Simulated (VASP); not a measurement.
# Zn16Se15 (a cell with a defect) in VASP: further runs

The runs below take Zn16Se15 (a cell with a defect) through single point, with PBE.

All numbers are computed with VASP 6.6.1; they aren't measurements. Logs are shortened: lines on timing, memory, paths and dates and some standing lists are left out, and cuts for length are marked.

### 1 The cell of the first run

The cell holds a defect, 31 atoms: a = 9.812 Å, b = 9.812 Å, c = 9.812 Å, α = 109.47°, β = 109.47°, γ = 109.47°.

### 2 Single point, PBE

Input file INCAR:

```
PREC     = Accurate       # precision mode
ENCUT    = 400            # plane-wave cutoff, eV
EDIFF    = 1E-6           # SCF threshold, eV
ISMEAR   = -1             # smearing method
SIGMA    = 0.01           # smearing width, eV
LREAL    = Auto         
LASPH    = True           # aspherical terms in the spheres
NELM     = 120            # most SCF steps
ALGO     = Normal         # electronic algorithm
ISIF     = 2              # what is computed and relaxed
LWAVE    = False          # write WAVECAR
LCHARG   = True           # write CHGCAR
GGA      = PE             # functional
LELF     = True           # ELF
LVHAR    = True         
NBANDS   = 162            # bands
GGA_COMPAT= False
```

Input file KPOINTS:

```
Automatic mesh
0
Gamma
  1 1 1
```

Input file POSCAR:

```
Zn16Se15
1.0
   -5.6648850000      5.6648850000     -5.6648850000
    5.6648850000      5.6648850000      5.6648850000
    5.6648850000     -5.6648850000     -5.6648850000
Zn Se
16 15
Direct
   -0.0055265023     -0.0035209894      0.0382389051
   -0.0055590714      0.2435368061      0.7492393049
   -0.0055583653      0.4987094178      0.4940712830
   -0.0055410657      0.7875825370      0.2469697090
    0.2415741008     -0.0035230194      0.7492798177
    0.2031837363      0.2051749506      0.4556851551
    0.2415812501      0.4987475474      0.2469998067
    0.2496051553      0.7492914684     -0.0002050351
    0.4967565096     -0.0035338758      0.4940803741
    0.4967601284      0.2435617846      0.2469863907
    0.4921514735      0.4941478071     -0.0081973420
    0.4921775111      0.7412763013      0.7446657787
    0.7856353659     -0.0035522345      0.2469585879
    0.7473015781      0.2515403225     -0.0002334558
    0.7393611697      0.4942167405      0.7447328587
    0.7473168476      0.7492694026      0.5020954530
    0.4817470258      0.2408807063      0.4914011494
   -0.0055212948      0.2393156260      0.0025576865
   -0.0055553643      0.4964046931      0.7469329033
   -0.0055234131      0.7520316829      0.4898441010
    0.2373290014     -0.0035446439      0.0025803701
    0.2388583352      0.2408532565      0.7342117272
    0.2388623953      0.4836985217      0.4913804075
    0.2373433000      0.7520406857      0.2469579700
    0.4944073004     -0.0035871867      0.7469174573
    0.4944250413      0.4964130781      0.2469541747
    0.5071914081      0.7535711669      0.0040869320
    0.7500401156     -0.0035939829      0.4898077366
    0.7500432930      0.2392885292      0.2469213409
    0.7515811883      0.5091440515      0.0041057321
    0.7516273499      0.7536145924      0.7597170110
```

Potentials or basis: VASP PAW PBE potentials, release 64 (Zn, Se).

Launch:

```sh
$ cat potpaw_PBE.64/Zn/POTCAR potpaw_PBE.64/Se/POTCAR > POTCAR
$ mpirun -np 1 vasp_gam > vasp.out
```

OUTCAR:

```text
PREC = Accurate
   ENCUT = 400
   EDIFF = 1E-6
   ISMEAR = -1
   LREAL = Auto
   LASPH = True
   NELM = 120
   ISIF = 2
   GGA = PE

 ion  position               nearest neighbor table
   1  0.994  0.996  0.038-  18 2.52  31 2.52  21 2.52
   2  0.994  0.244  0.749-  28 2.46  22 2.46  19 2.49  18 2.50
   3  0.994  0.499  0.494-  23 2.46  29 2.46  19 2.49  20 2.50
   4  0.994  0.788  0.247-  20 2.52  30 2.52  24 2.52
   5  0.242  0.996  0.749-  22 2.46  20 2.46  25 2.49  21 2.50
   6  0.203  0.205  0.456-  23 2.52  22 2.52  17 2.52
   7  0.242  0.499  0.247-  23 2.46  18 2.46  26 2.49  24 2.50
   8  0.250  0.749  1.000-  21 2.46  24 2.46  19 2.49  27 2.50
   9  0.497  0.996  0.494-  17 2.46  24 2.46  25 2.49  28 2.50
  10  0.497  0.244  0.247-  17 2.46  21 2.46  26 2.49  29 2.50
  11  0.492  0.494  0.992-  27 2.46  30 2.46  26 2.49  22 2.50
  12  0.492  0.741  0.745-  27 2.46  31 2.46  25 2.49  23 2.50
  13  0.786  0.996  0.247-  29 2.52  28 2.52  27 2.52
  14  0.747  0.252  1.000-  18 2.46  29 2.46  25 2.49  30 2.50
  15  0.739  0.494  0.745-  31 2.46  30 2.46  19 2.49  17 2.50
  16  0.747  0.749  0.502-  20 2.46  28 2.46  26 2.49  31 2.50
  17  0.482  0.241  0.491-   9 2.46  10 2.46  15 2.50   6 2.52
  18  0.994  0.239  0.003-  14 2.46   7 2.46   2 2.50   1 2.52
  19  0.994  0.496  0.747-  15 2.49   3 2.49   2 2.49   8 2.49
[... 10 lines left out ...]
  30  0.752  0.509  0.004-  15 2.46  11 2.46  14 2.50   4 2.52
  31  0.752  0.754  0.760-  15 2.46  12 2.46  16 2.50   1 2.52

  LATTYP: Found a body centered cubic cell.
 ALAT       =    11.3297700000

  Lattice vectors:

 A1 = (  -5.6648850000,   5.6648850000,  -5.6648850000)
 A2 = (   5.6648850000,   5.6648850000,   5.6648850000)
 A3 = (   5.6648850000,  -5.6648850000,  -5.6648850000)

Analysis of symmetry for initial positions (statically):
=====================================================================
 Subroutine PRICEL returns:
 Original cell was already a primitive cell.

 Routine SETGRP: Setting up the symmetry group for a
 body centered cubic supercell.

 Subroutine GETGRP returns: Found  1 space group operations
 (whereof  1 operations were pure point group operations)
 out of a pool of 48 trial point group operations.

The static configuration has the point symmetry C_1 .

Analysis of symmetry for dynamics (positions and initial velocities):
=====================================================================
 Subroutine PRICEL returns:
[... 147 lines left out ...]
   IBRION =     -1    ionic relax: 0-MD 1-quasi-New 2-CG
   NFREE  =      0    steps in history (QN), initial steepest desc. (CG)
   ISIF   =      2    stress and relaxation
   ISYM   =      2    0-nonsym 1-usesym 2-fastsym
   POTIM  = 0.5000    time-step for ionic-motion
   TEBEG  =    0.0;   TEEND  =   0.0 temperature during run
   PSTRESS=    0.0 pullay stress
   NELECT =     282.0000    total number of electrons
   NUPDOWN=      -1.0000    fix difference up-down
   EMIN   =  10.00;   EMAX   =-10.00  energy-range for DOS
   EFERMI =   0.00;   METHOD = LEGACY
   ISMEAR =    -1;   SIGMA  =   0.01  broadening in eV -4-tet -1-fermi 0-gaus
   EFERMI_NEDOS =   21; number of points for ismear=-14 and -15
   IALGO  =     38    algorithm
   IMIX   =      4    mixing-type and parameters
     AMIX     =   0.40;   BMIX     =  1.00
     AMIX_MAG =   1.60;   BMIX_MAG =  1.00
  volume/ion in A,a.u.               =      23.46       158.30
  Fermi-wavevector in a.u.,A,eV,Ry     =   1.193842  2.256034 19.391815  1.425258
  Thomas-Fermi vector in A             =   2.329846
   LORBIT       =      0    0 simple, 1 ext, 2 COOP (PROOUT), +10 PAW based schemes
   GGA     = PE    functional components
   LHFCALC =     F    Hartree Fock is set to
   AEXX    =    0.0000 exact exchange contribution
   IVDW    =     0    specifies the selected vdW correction
   LEPSILON=     F    determine dielectric tensor
   LRPA    =     F    only Hartree local field effects (RPA)
 non-spin polarized calculation
  energy-cutoff  :      400.00
  volume of cell :      727.17
 maximum number of plane-waves:      6558
 NGX is ok and might be reduce to    64
   NGX = 31   NGY = 31   NGZ = 31

 number of electron     282.0000030 magnetization

 Free energy of the ion-electron system (eV)
  ---------------------------------------------------
  ext. energy  EPLUGINS =         0.00000000
  ---------------------------------------------------
  free energy    TOTEN  =       -88.95841233 eV

  energy without entropy =      -88.95841233  energy(sigma->0) =      -88.95841233

 E-fermi :   1.5169     XC(G=0):  -9.2051

 val. band max:        1.2472253450   @ k =   0.0000   0.0000   0.0000
 cond. band min:       3.3455476327   @ k =   0.0000   0.0000   0.0000
 fundamental gap:      2.0983222877
 Fermi energy:         1.5168740850

 k-point     1 :       0.0000    0.0000    0.0000
  band No.  band energies     occupation
      1     -11.6968      2.00000
      2     -11.0336      2.00000
      3     -11.0335      2.00000
      4     -11.0333      2.00000
      5     -10.9908      2.00000
      6     -10.9907      2.00000
[... 145 lines left out ...]
    152       5.4786      0.00000
    153       5.4788      0.00000
 [bands above 153 left out]

------------------------ aborting loop because EDIFF is reached ----------------------------------------

  FORCE on cell =-STRESS in cart. coord.  units (eV):
  Direction    XX          YY          ZZ          XY          YZ          ZX
  --------------------------------------------------------------------------------------
  -------------------------------------------------------------------------------------
  Total        0.3931771      0.4266636      0.4080061     -0.0026777      0.0044273      0.0035926
  in kB        0.8662945      0.9400759      0.8989674     -0.0058999      0.0097547      0.0079156
  external PRESSURE =       0.9017793 kB  Pullay stress =       0.0000000 kB

 VOLUME and BASIS-vectors are now :
 -----------------------------------------------------------------------------
  energy-cutoff  :      400.00
  volume of cell :      727.17
      direct lattice vectors                 reciprocal lattice vectors
    -5.664885000  5.664885000 -5.664885000     0.000000000  0.088263045 -0.088263045
     5.664885000  5.664885000  5.664885000     0.088263045  0.088263045  0.000000000
     5.664885000 -5.664885000 -5.664885000     0.088263045  0.000000000 -0.088263045

 POSITION                                       TOTAL-FORCE (eV/Angst)
 -----------------------------------------------------------------------------------
      0.22798     11.06190     -0.20526         0.008993     -0.010269     -0.008762
     -0.00943      2.76865     -8.49814         0.001778     -0.003093     -0.000195
     -0.00941      5.65967     -5.60712         0.001995      0.000744      0.002757
      0.22712      8.69601     -2.57099         0.008719      0.009542      0.009797
      8.52102      2.76883      0.03185         0.001637     -0.000767     -0.001544
      2.59268     -0.26810     -2.57012        -0.016564     -0.009758      0.010672
[... 23 lines left out ...]
     -1.35012      7.11860     -1.39664         0.005234      0.002819     -0.000504
      4.31497      4.22331     -4.29245         0.005753      0.010908      0.001726
 -----------------------------------------------------------------------------------
    total drift:                                0.028394      0.010618     -0.033027

  FREE ENERGIE OF THE ION-ELECTRON SYSTEM (eV)
  ---------------------------------------------------
  free  energy   TOTEN  =       -88.9584123312 eV

  energy  without entropy=      -88.9584123312  energy(sigma->0) =      -88.95841233
```

It took 2.5 min on 1 thread of Intel Xeon (Emerald Rapids), shared host; peak memory 0.56 GiB.

What came out:

```
Free energy            : -88.9584 eV
Pressure               : 0.1 GPa
Largest force          : 0.022 eV/Å
Band gap on the k mesh : 2.10 eV
```

Forces on the atoms (eV/Å):
```
Zn   0.009 -0.010 -0.009
Zn   0.002 -0.003  0.000
Zn   0.002  0.001  0.003
Zn   0.009  0.010  0.010
Zn   0.002 -0.001 -0.002
Zn  -0.017 -0.010  0.011
Zn   0.002  0.003  0.002
Zn  -0.002  0.003  0.000
Zn  -0.001  0.000 -0.003
Zn  -0.001  0.003 -0.001
Zn  -0.003 -0.005  0.000
Zn  -0.002  0.000  0.006
Zn  -0.010  0.011 -0.009
Zn  -0.002  0.001  0.000
Zn  -0.005 -0.004  0.005
Zn  -0.001 -0.001  0.000
Se   0.003 -0.005  0.006
Se  -0.003 -0.003 -0.003
Se   0.002 -0.003  0.000
Se  -0.004  0.001 -0.003
Se  -0.002 -0.004 -0.004
Se   0.004  0.015  0.005
Se   0.002 -0.004 -0.013
Se  -0.001  0.001  0.004
Se   0.000 -0.003 -0.001
Se   0.000 -0.002  0.000
Se   0.008  0.004 -0.012
Se  -0.003 -0.009 -0.002
Se   0.005  0.002  0.008
Se   0.005  0.003 -0.001
Se   0.006  0.011  0.002
```

Levels at points of the mesh, in eV from the valence-band top:
```csv
k point,band 137,band 138,band 139,band 140,band 141,band 142,band 143,band 144,band 145,band 146
"(0.00, 0.00, 0.00)",-0.60,-0.60,0.00,0.00,0.00,2.10,2.59,2.59,2.59,3.02
```

Caveat: the k points lie up to 0.78 Å⁻¹ apart.

### 3 Single point, PBE

Input file INCAR:

```
PREC = Accurate
ENCUT = 400
EDIFF = 1E-6
ISMEAR = -1
SIGMA = 0.01
LREAL = Auto
LASPH = True
NELM = 120
ALGO = Normal
ISIF = 2
LWAVE = False
LCHARG = False
GGA = PE
NBANDS = 162
NELECT = 280.0
GGA_COMPAT = False
```

KPOINTS is that of step 2.

Input file POSCAR:

```
Zn16Se15
1.0
   -5.6648850000      5.6648850000     -5.6648850000
    5.6648850000      5.6648850000      5.6648850000
    5.6648850000     -5.6648850000     -5.6648850000
Zn Se
16 15
Direct
   -0.0019221926      0.0026343871     -0.0023632430
    0.0020932464      0.2498592646      0.7544026048
    0.0020665027      0.5046010643      0.4996462417
   -0.0018825625      0.7478998250      0.2523975332
    0.2453216614     -0.0049106028      0.7468167491
    0.1977071026      0.2498524683      0.4995735130
    0.2453281929      0.4971197121      0.2448540438
    0.2528885405      0.7479539302     -0.0023224655
    0.5001100640     -0.0524722920      0.4996831357
    0.5000680508      0.2498862731      0.1972619038
    0.5000635494      0.5045953272      0.0015467216
    0.5001053861      0.7518021107      0.7543683588
    0.7472570935     -0.0049056600      0.2448913791
    0.7548306806      0.2498635895      0.0016354260
    0.8024490347      0.5521788174      0.8019703842
    0.7548407426      0.7518097013      0.4995976970
   -0.0016489302     -0.0043348629      0.2454195451
    0.0000771419      0.2498731219     -0.0003603780
    0.0018068328      0.4973672016      0.7471582389
    0.0000839382      0.7498329622      0.4996021985
    0.2458863684     -0.0042888779     -0.0020611186
    0.2525880931      0.2498342861      0.7537508705
    0.2525948011      0.5040407705      0.4996028163
    0.2459427685      0.7482592321      0.2454770044
    0.5000946180      0.0023493857      0.7538406340
    0.5000680508      0.5040554221      0.2520914370
    0.5000708752      0.7498542336     -0.0003901227
    0.7542740938      0.0023614778      0.4996585985
    0.7542340224      0.2498544101      0.2521642540
    0.7475792536      0.4973513143      0.0012956132
    0.7475817250      0.7514880708      0.7470878932
```

Potentials or basis: VASP PAW PBE potentials, release 64 (Zn, Se).

Launch:

```sh
$ cat potpaw_PBE.64/Zn/POTCAR potpaw_PBE.64/Se/POTCAR > POTCAR
$ mpirun -np 1 vasp_gam > vasp.out
```

OUTCAR:

```text
PREC = Accurate
   ENCUT = 400
   EDIFF = 1E-6
   ISMEAR = -1
   LREAL = Auto
   LASPH = True
   NELM = 120
   ISIF = 2
   GGA = PE
   NELECT = 280.0

 ion  position               nearest neighbor table
   1  0.998  0.003  0.998-  18 2.41  17 2.45  21 2.45  31 2.46
   2  0.002  0.250  0.754-  18 2.41  19 2.45  28 2.45  22 2.46
   3  0.002  0.505  0.500-  20 2.41  19 2.45  29 2.45  23 2.46
   4  0.998  0.748  0.252-  20 2.41  24 2.45  17 2.45  30 2.46
   5  0.245  0.995  0.747-  20 2.41  22 2.45  25 2.45  21 2.46
   6  0.198  0.250  0.500-  23 2.37  17 2.37  22 2.37
   7  0.245  0.497  0.245-  18 2.41  26 2.45  23 2.45  24 2.46
   8  0.253  0.748  0.998-  27 2.41  21 2.45  24 2.45  19 2.46
   9  0.500  0.948  0.500-  25 2.37  28 2.37  24 2.37
  10  0.500  0.250  0.197-  26 2.37  29 2.37  21 2.37
  11  0.500  0.505  0.002-  27 2.41  22 2.45  30 2.45  26 2.46
  12  0.500  0.752  0.754-  27 2.41  31 2.45  23 2.45  25 2.46
  13  0.747  0.995  0.245-  27 2.41  28 2.45  29 2.45  17 2.46
  14  0.755  0.250  0.002-  18 2.41  25 2.45  30 2.45  29 2.46
  15  0.802  0.552  0.802-  30 2.37  19 2.37  31 2.37
[... 240 lines left out ...]

 k-point     1 :       0.0000    0.0000    0.0000
  band No.  band energies     occupation
      1     -11.8705      2.00000
      2     -11.1551      2.00000
      3     -11.1551      2.00000
      4     -11.1550      2.00000
      5     -11.1389      2.00000
      6     -11.1388      2.00000
[... 144 lines left out ...]
    151       5.1252      0.00000
    152       5.3966      0.00000
 [bands above 152 left out]

------------------------ aborting loop because EDIFF is reached ----------------------------------------

  FORCE on cell =-STRESS in cart. coord.  units (eV):
  Direction    XX          YY          ZZ          XY          YZ          ZX
  --------------------------------------------------------------------------------------
  -------------------------------------------------------------------------------------
  Total        2.1564742      2.1700180      2.1753667     -0.0087445     -0.0031299     -0.0042800
  in kB        4.7513998      4.7812409      4.7930259     -0.0192669     -0.0068962     -0.0094303
  external PRESSURE =       4.7752222 kB  Pullay stress =       0.0000000 kB

 VOLUME and BASIS-vectors are now :
 -----------------------------------------------------------------------------
  energy-cutoff  :      400.00
  volume of cell :      727.17
      direct lattice vectors                 reciprocal lattice vectors
    -5.664885000  5.664885000 -5.664885000     0.000000000  0.088263045 -0.088263045
     5.664885000  5.664885000  5.664885000     0.088263045  0.088263045  0.000000000
     5.664885000 -5.664885000 -5.664885000     0.088263045  0.000000000 -0.088263045

 POSITION                                       TOTAL-FORCE (eV/Angst)
 -----------------------------------------------------------------------------------
      0.01243      0.01742    -11.29057         0.000202     -0.002061     -0.002259
      5.67717     -2.84632     -2.87004        -0.000514      0.000786      0.002143
      5.67724      0.03978      0.01636        -0.000216     -0.001975     -0.001779
      0.01235      8.46118     -2.84726        -0.000668      0.001810      0.001199
      8.47798      2.79615      0.01672         0.001236      0.001069     -0.000845
      3.12542     -0.29465     -2.53463        -0.003475      0.003639     -0.006290
[... 23 lines left out ...]
     -1.41017      7.04505     -1.42485         0.003699     -0.013726     -0.001528
      4.25430      4.25989     -4.21004         0.005366      0.000236      0.012261
 -----------------------------------------------------------------------------------
    total drift:                               -0.023672      0.022356      0.020044

  FREE ENERGIE OF THE ION-ELECTRON SYSTEM (eV)
  ---------------------------------------------------
  free  energy   TOTEN  =       -92.6445531593 eV

  energy  without entropy=      -92.6445531593  energy(sigma->0) =      -92.64455316
```

OSZICAR:

```text
N       E                     dE             d eps       ncg     rms          rms(c)
DAV:   1     0.329676605450E+04    0.32968E+04   -0.11234E+05   324   0.192E+03
DAV:   2     0.618760678323E+03   -0.26780E+04   -0.26139E+04   324   0.529E+02
DAV:   3    -0.222088894745E+02   -0.64097E+03   -0.59889E+03   348   0.207E+02
DAV:   4    -0.955634048535E+02   -0.73355E+02   -0.72597E+02   368   0.680E+01
DAV:   5    -0.974096965684E+02   -0.18463E+01   -0.18366E+01   352   0.101E+01    0.193E+01
DAV:   6    -0.927636267089E+02    0.46461E+01   -0.11545E+01   432   0.381E+01    0.148E+01
DAV:   7    -0.927225097867E+02    0.41117E-01   -0.13307E+01   352   0.840E+00    0.528E+00
DAV:   8    -0.926365277184E+02    0.85982E-01   -0.97417E-01   392   0.103E+01    0.204E+00
DAV:   9    -0.926417638995E+02   -0.52362E-02   -0.23538E-01   392   0.402E+00    0.654E-01
DAV:  10    -0.926415816658E+02    0.18223E-03   -0.25779E-02   352   0.181E+00    0.342E-01
DAV:  11    -0.926436101925E+02   -0.20285E-02   -0.11082E-02   350   0.776E-01    0.162E-01
DAV:  12    -0.926446350297E+02   -0.10248E-02   -0.53334E-03   376   0.641E-01    0.846E-02
DAV:  13    -0.926446247106E+02    0.10319E-04   -0.10855E-03   350   0.262E-01    0.525E-02
DAV:  14    -0.926445398408E+02    0.84870E-04   -0.41964E-04   408   0.118E-01    0.242E-02
DAV:  15    -0.926445601483E+02   -0.20307E-04   -0.13678E-04   400   0.791E-02    0.173E-02
DAV:  16    -0.926445532527E+02    0.68955E-05   -0.39205E-05   384   0.536E-02    0.634E-03
DAV:  17    -0.926445536755E+02   -0.42281E-06   -0.11836E-05   350   0.215E-02    0.646E-03
DAV:  18    -0.926445531593E+02    0.51620E-06   -0.16203E-06   204   0.156E-02
   1 F= -.92644553E+02 E0= -.92644553E+02  d E =-.231438E-11
```

stdout:

```text
POSCAR found type information on POSCAR ZnSe
 POSCAR found :  2 types and      31 ions
 scaLAPACK will be used
 LDA part: xc-table for (Slater+PW92), standard interpolation
 POSCAR, INCAR and KPOINTS ok, starting setup
 FFT: planning ... GRIDC
 FFT: planning ... GRID_SOFT
 FFT: planning ... GRID
 WAVECAR not read
 entering main loop
 the old and the new charge density differ
 old charge density:   282.00000 new  280.00000
    0.193E+01
```

It took 4.3 min on 1 thread of Intel Xeon 8481C, shared host; peak memory 0.53 GiB.

Results:

| Property | Result |
| --- | --- |
| Free energy | -92.6446 eV |
| Largest force | 0.016 eV/Å |

Forces on the atoms (eV/Å):
```
Zn   0.000 -0.002 -0.002
Zn  -0.001  0.001  0.002
Zn   0.000 -0.002 -0.002
Zn  -0.001  0.002  0.001
Zn   0.001  0.001 -0.001
Zn  -0.003  0.004 -0.006
Zn   0.002  0.000 -0.003
Zn   0.002 -0.002  0.000
Zn   0.006  0.003  0.004
Zn   0.005 -0.005 -0.004
Zn  -0.002 -0.001 -0.001
Zn  -0.002  0.001  0.001
Zn   0.002  0.000 -0.002
Zn   0.001 -0.001  0.001
Zn  -0.003 -0.006  0.004
Zn   0.001 -0.002  0.000
Se  -0.009 -0.003  0.003
Se  -0.012  0.010  0.003
Se  -0.010  0.003  0.000
Se  -0.013  0.009  0.003
Se   0.000 -0.014  0.000
Se   0.004 -0.002 -0.013
Se   0.006  0.011  0.003
Se  -0.001 -0.005  0.013
Se   0.014 -0.005 -0.003
Se   0.013 -0.001  0.000
Se  -0.012  0.009  0.004
Se  -0.001  0.012 -0.001
Se   0.001 -0.001 -0.014
Se   0.004 -0.014 -0.002
Se   0.005  0.000  0.012
```

Caveat: the k points lie up to 0.78 Å⁻¹ apart; the cell carries a net charge on a neutralising background, which shifts energy and pressure; the cell is charged against a uniform background, so pressure and absolute levels hang on convention.

[end of part 1 of 2]
